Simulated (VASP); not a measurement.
# TmMg (Pm-3m) in VASP: single point with PBEsol+U

Aim: the single point of TmMg with PBEsol+U.

All numbers are computed with VASP 6.6.1; they aren't measurements. Logs are shortened: lines on timing, memory, paths and dates and some standing lists are left out, and cuts for length are marked.

## (1) Starting point

It takes space group Pm-3m (No. 221, cubic). Conventional cell: a = 3.749 Å, b = 3.749 Å, c = 3.749 Å, α = 90.00°, β = 90.00°, γ = 90.00°. Tm (site symmetry m-3m) has 8 Mg at 3.25 Å as nearest neighbours. Around Mg (site symmetry m-3m) lie 8 Tm at 3.25 Å.

## (2) Single point, PBEsol+U, collinear spin, typed start

Input file INCAR:

```
SYSTEM = TmMg
PREC = Accurate
ENCUT = 520
EDIFF = 1E-6
ISMEAR = 1
SIGMA = 0.05
LREAL = .FALSE.
LASPH = .TRUE.
NELM = 150
ALGO = Normal
ISIF = 2
LWAVE = .FALSE.
LCHARG = .FALSE.
ISPIN = 2
MAGMOM = 1 0
LORBIT = 11
NUPDOWN = 1.0
LMAXMIX = 6
LDAU = .TRUE.
LDAUTYPE = 2
LDAUL = 3 -1
LDAUU = 7 0
LDAUJ = 0 0
LDAUPRINT = 1
GGA = PS
NBANDS = 24
```

Input file KPOINTS:

```
Automatic mesh
0
G
  7 7 7
  0 0 0
```

Input file POSCAR:

```
TmMg
1.0
    3.7490000000      0.0000000000      0.0000000000
    0.0000000000      3.7490000000      0.0000000000
    0.0000000000      0.0000000000      3.7490000000
Tm Mg
1 1
Direct
    0.5000000000      0.5000000000      0.5000000000
    0.0000000000      0.0000000000      0.0000000000
```

Potentials or basis: VASP PAW PBE potentials, release 64 (Tm, Mg).

Launch:

```console
> cat potpaw_PBE.64/Tm/POTCAR potpaw_PBE.64/Mg/POTCAR > POTCAR
> mpirun -np 1 vasp_std > vasp.out
```

OUTCAR:

```text
SYSTEM = TmMg
   PREC = Accurate
   ENCUT = 520
   EDIFF = 1E-6
   ISMEAR = 1
   LREAL = .FALSE.
   LASPH = .TRUE.
   NELM = 150
   ISIF = 2
   ISPIN = 2
   LORBIT = 11
   NUPDOWN = 1.0
   GGA = PS

 ion  position               nearest neighbor table
   1  0.500  0.500  0.500-   2 3.25   2 3.25   2 3.25   2 3.25   2 3.25   2 3.25   2 3.25   2 3.25

   2  0.000  0.000  0.000-   1 3.25   1 3.25   1 3.25   1 3.25   1 3.25   1 3.25   1 3.25   1 3.25

  LATTYP: Found a simple cubic cell.
 ALAT       =     3.7490000000

  Lattice vectors:

 A1 = (   3.7490000000,   0.0000000000,   0.0000000000)
 A2 = (   0.0000000000,   3.7490000000,   0.0000000000)
 A3 = (   0.0000000000,   0.0000000000,   3.7490000000)

Analysis of symmetry for initial positions (statically):
=====================================================================
 Subroutine PRICEL returns:
 Original cell was already a primitive cell.

 Routine SETGRP: Setting up the symmetry group for a
 simple cubic supercell.

 Subroutine GETGRP returns: Found 48 space group operations
 (whereof 48 operations were pure point group operations)
 out of a pool of 48 trial point group operations.

The static configuration has the point symmetry O_h .

Analysis of symmetry for dynamics (positions and initial velocities):
=====================================================================
 Subroutine PRICEL returns:
 Original cell was already a primitive cell.

 Routine SETGRP: Setting up the symmetry group for a
 simple cubic supercell.

 Subroutine GETGRP returns: Found 48 space group operations
 (whereof 48 operations were pure point group operations)
 out of a pool of 48 trial point group operations.

The dynamic configuration has the point symmetry O_h .

Analysis of structural, dynamic, and magnetic symmetry:
=====================================================================
 Subroutine PRICEL returns:
 Original cell was already a primitive cell.

 Routine SETGRP: Setting up the symmetry group for a
 simple cubic supercell.

 Subroutine GETGRP returns: Found 48 space group operations
 (whereof 48 operations were pure point group operations)
 out of a pool of 48 trial point group operations.

The overall configuration has the point symmetry O_h .

 Subroutine INISYM returns: Found 48 space group operations
 (whereof 48 operations are pure point group operations),
 and found     1 'primitive' translations

----------------------------------------------------------------------------------------

                                     Primitive cell

  volume of cell :      52.6922

  direct lattice vectors                    reciprocal lattice vectors
     3.749000000  0.000000000  0.000000000     0.266737797  0.000000000  0.000000000
     0.000000000  3.749000000  0.000000000     0.000000000  0.266737797  0.000000000
     0.000000000  0.000000000  3.749000000     0.000000000  0.000000000  0.266737797

  length of vectors
     3.749000000  3.749000000  3.749000000     0.266737797  0.266737797  0.266737797
[... 126 lines left out ...]
 -0.0000  0.9900 -0.0000  0.0000  0.0000  0.0000 -0.0000
  0.0008 -0.0000  0.9857  0.0000  0.0000  0.0000  0.0000
  0.0000  0.0000  0.0000  0.9867  0.0000 -0.0000 -0.0000
 -0.0000  0.0000  0.0000  0.0000  0.9857  0.0000 -0.0008
  0.0000  0.0000  0.0000 -0.0000  0.0000  0.9851  0.0000
 -0.0000 -0.0000  0.0000 -0.0000 -0.0008  0.0000  0.9861

spin component  2

  0.9820  0.0000  0.0012 -0.0000 -0.0000  0.0000 -0.0000
  0.0000  0.0002  0.0000 -0.0000 -0.0000 -0.0000  0.0000
  0.0012  0.0000  0.9814 -0.0000  0.0000 -0.0000  0.0000
 -0.0000 -0.0000 -0.0000  0.9829 -0.0000 -0.0000  0.0000
 -0.0000 -0.0000  0.0000 -0.0000  0.9814  0.0000 -0.0012
  0.0000 -0.0000 -0.0000 -0.0000  0.0000  0.9805  0.0000
 -0.0000  0.0000  0.0000  0.0000 -0.0012  0.0000  0.9820

 occupancies and eigenvectors

  o =  0.0002  v =  0.0000  0.0000  0.0000  0.0000  0.0000  0.0000  0.0000 -0.0000  1.0000 -0.0000  0.0000 -0.0000  0.0000 -0.0000      0.0000  0.0000  0.0000  0.0000  0.0000  0.0000  0.0000  0.0000  0.0000  0.0000  0.0000  0.0000  0.0000  0.0000
  o =  0.9805  v =  0.0000  0.0000  0.0000  0.0000  0.0000  0.0000  0.0000  0.0000  0.0000 -0.0000  0.0000 -0.0013 -1.0000 -0.0010      0.0000  0.0000  0.0000  0.0000  0.0000  0.0000  0.0000  0.0000  0.0000  0.0000  0.0000  0.0000  0.0000  0.0000
  o =  0.9805  v =  0.0000  0.0000  0.0000  0.0000  0.0000  0.0000  0.0000 -0.6124  0.0000  0.7906  0.0000  0.0001 -0.0000  0.0000      0.0000  0.0000  0.0000  0.0000  0.0000  0.0000  0.0000  0.0000  0.0000  0.0000  0.0000  0.0000  0.0000  0.0000
  o =  0.9805  v =  0.0000  0.0000  0.0000  0.0000  0.0000  0.0000  0.0000  0.0000  0.0000 -0.0001  0.0000  0.7906 -0.0016  0.6124      0.0000  0.0000  0.0000  0.0000  0.0000  0.0000  0.0000  0.0000  0.0000  0.0000  0.0000  0.0000  0.0000  0.0000
  o =  0.9829  v =  0.0000  0.0000  0.0000  0.0000  0.0000  0.0000  0.0000 -0.0000  0.0000 -0.0000 -1.0000 -0.0011 -0.0000  0.0015      0.0000  0.0000  0.0000  0.0000  0.0000  0.0000  0.0000  0.0000  0.0000  0.0000  0.0000  0.0000  0.0000  0.0000
  o =  0.9829  v =  0.0000  0.0000  0.0000  0.0000  0.0000  0.0000  0.0000 -0.7906 -0.0000 -0.6124  0.0000  0.0004 -0.0000 -0.0005      0.0000  0.0000  0.0000  0.0000  0.0000  0.0000  0.0000  0.0000  0.0000  0.0000  0.0000  0.0000  0.0000  0.0000
  o =  0.9829  v =  0.0000  0.0000  0.0000  0.0000  0.0000  0.0000  0.0000  0.0005  0.0000  0.0004 -0.0018  0.6124  0.0000 -0.7906      0.0000  0.0000  0.0000  0.0000  0.0000  0.0000  0.0000  0.0000  0.0000  0.0000  0.0000  0.0000  0.0000  0.0000
  o =  0.9851  v = -0.0000 -0.0000  0.0000 -0.0000 -0.0005  1.0000 -0.0004  0.0000  0.0000  0.0000  0.0000  0.0000  0.0000  0.0000      0.0000  0.0000  0.0000  0.0000  0.0000  0.0000  0.0000  0.0000  0.0000  0.0000  0.0000  0.0000  0.0000  0.0000
  o =  0.9851  v =  0.6124 -0.0000 -0.7906  0.0000  0.0007  0.0000  0.0005  0.0000  0.0000  0.0000  0.0000  0.0000  0.0000  0.0000      0.0000  0.0000  0.0000  0.0000  0.0000  0.0000  0.0000  0.0000  0.0000  0.0000  0.0000  0.0000  0.0000  0.0000
  o =  0.9851  v =  0.0005  0.0000 -0.0007  0.0000 -0.7906 -0.0006 -0.6124  0.0000  0.0000  0.0000  0.0000  0.0000  0.0000  0.0000      0.0000  0.0000  0.0000  0.0000  0.0000  0.0000  0.0000  0.0000  0.0000  0.0000  0.0000  0.0000  0.0000  0.0000
  o =  0.9867  v = -0.0000 -0.0000 -0.0000  1.0000 -0.0015  0.0000  0.0020  0.0000  0.0000  0.0000  0.0000  0.0000  0.0000  0.0000      0.0000  0.0000  0.0000  0.0000  0.0000  0.0000  0.0000  0.0000  0.0000  0.0000  0.0000  0.0000  0.0000  0.0000
  o =  0.9867  v = -0.7906 -0.0000 -0.6124 -0.0000  0.0000 -0.0000 -0.0000  0.0000  0.0000  0.0000  0.0000  0.0000  0.0000  0.0000      0.0000  0.0000  0.0000  0.0000  0.0000  0.0000  0.0000  0.0000  0.0000  0.0000  0.0000  0.0000  0.0000  0.0000
  o =  0.9867  v =  0.0000 -0.0000  0.0000  0.0025  0.6124  0.0000 -0.7906  0.0000  0.0000  0.0000  0.0000  0.0000  0.0000  0.0000      0.0000  0.0000  0.0000  0.0000  0.0000  0.0000  0.0000  0.0000  0.0000  0.0000  0.0000  0.0000  0.0000  0.0000
  o =  0.9900  v =  0.0000 -1.0000  0.0000 -0.0000 -0.0000 -0.0000  0.0000  0.0000  0.0000  0.0000  0.0000  0.0000  0.0000  0.0000      0.0000  0.0000  0.0000  0.0000  0.0000  0.0000  0.0000  0.0000  0.0000  0.0000  0.0000  0.0000  0.0000  0.0000

 number of electron      25.0000008 magnetization       1.0000000

 Free energy of the ion-electron system (eV)
  ---------------------------------------------------
  ext. energy  EPLUGINS =         0.00000000
  ---------------------------------------------------
  free energy    TOTEN  =        -5.04093441 eV

  energy without entropy =       -5.03998013  energy(sigma->0) =       -5.04061632

 E-fermi :   2.2027     XC(G=0):  -9.5704

 val. band max:        2.1780669433   @ k =   0.2857   0.2857   0.1429
 cond. band min:       2.1747342734   @ k =   0.4286   0.4286   0.1429
 fundamental gap:     -0.0033326699
 Fermi energy:         2.1559322008

 spin component 1

 k-point     1 :       0.0000    0.0000    0.0000
  band No.  band energies     occupation
      1     -46.5937      1.00000
      2     -20.0620      1.00000
      3     -20.0620      1.00000
      4     -20.0620      1.00000
      5      -3.7560      1.00000
      6      -0.7459      1.00000
[... 529 lines left out ...]
     23      12.9886      0.00000
     24      13.2692      0.00000
 Fermi energy:         2.2026910262

 spin component 2

 k-point     1 :       0.0000    0.0000    0.0000
  band No.  band energies     occupation
      1     -46.1490      1.00000
      2     -19.7509      1.00000
      3     -19.7509      1.00000
      4     -19.7509      1.00000
      5      -3.7515      1.00000
      6       0.8624      1.00000
[... 529 lines left out ...]
     23      13.1571      0.00000
     24      13.4345      0.00000

------------------------ aborting loop because EDIFF is reached ----------------------------------------

  FORCE on cell =-STRESS in cart. coord.  units (eV):
  Direction    XX          YY          ZZ          XY          YZ          ZX
  --------------------------------------------------------------------------------------
  -------------------------------------------------------------------------------------
  Total        1.3029928      1.3029928      1.3029928      0.0000000      0.0000000     -0.0000000
  in kB       39.6192529     39.6192529     39.6192529      0.0000000      0.0000000     -0.0000000
  external PRESSURE =      39.6192529 kB  Pullay stress =       0.0000000 kB

 VOLUME and BASIS-vectors are now :
 -----------------------------------------------------------------------------
  energy-cutoff  :      520.00
  volume of cell :       52.69
      direct lattice vectors                 reciprocal lattice vectors
     3.749000000  0.000000000  0.000000000     0.266737797  0.000000000  0.000000000
     0.000000000  3.749000000  0.000000000     0.000000000  0.266737797  0.000000000
     0.000000000  0.000000000  3.749000000     0.000000000  0.000000000  0.266737797

 POSITION                                       TOTAL-FORCE (eV/Angst)
 -----------------------------------------------------------------------------------
      1.87450      1.87450      1.87450         0.000000      0.000000      0.000000
      0.00000      0.00000      0.00000         0.000000      0.000000      0.000000
 -----------------------------------------------------------------------------------
    total drift:                                0.000000      0.000000      0.000000

  FREE ENERGIE OF THE ION-ELECTRON SYSTEM (eV)
  ---------------------------------------------------
  free  energy   TOTEN  =        -5.0409344068 eV

  energy  without entropy=       -5.0399801338  energy(sigma->0) =       -5.04061632

 total charge

# of ion       s       p       d       f       tot
--------------------------------------------------
    1        2.167   5.988   0.304  12.788  21.248
    2        0.256   0.125   0.009   0.000   0.390
--------------------------------------------------
tot          2.424   6.113   0.314  12.788  21.638

 magnetization (x)

# of ion       s       p       d       f       tot
--------------------------------------------------
    1        0.002  -0.015   0.002   1.015   1.004
    2       -0.001  -0.001  -0.000   0.000  -0.002
--------------------------------------------------
tot          0.001  -0.016   0.001   1.015   1.002
```

Run time: 84 s. Hardware: 1 thread of Intel Xeon 6975P-C (Granite Rapids), shared host; peak memory 0.21 GiB.

Results:

```yaml
Free_energy: -5.0409 eV
Pressure: 4.0 GPa
Net_moment: 1.00 μB per cell
Site_moments: Tm +1.00; Mg -0.00 μB
Valence_electrons_inside_the_program's_atomic_spheres: Tm 21.25; Mg 0.39
```

Eigenvalues of the final occupation matrices:
```
    site  spin  trace                         eigenvalues
site 1 f     1   6.91  0.99 0.99 0.99 0.99 0.99 0.99 0.99
site 1 f     2   5.89  0.00 0.98 0.98 0.98 0.98 0.98 0.98
```

Caveat: the magnetic or orbital state may not be the lowest; the PAW data sets were made with another functional, which shifts forces and pressure a little; spin-orbit coupling is left out, which moves the levels of the heavy elements; the total moment is fixed, so each spin has its own Fermi level. The state reached can hang on the start; a lower one may exist.
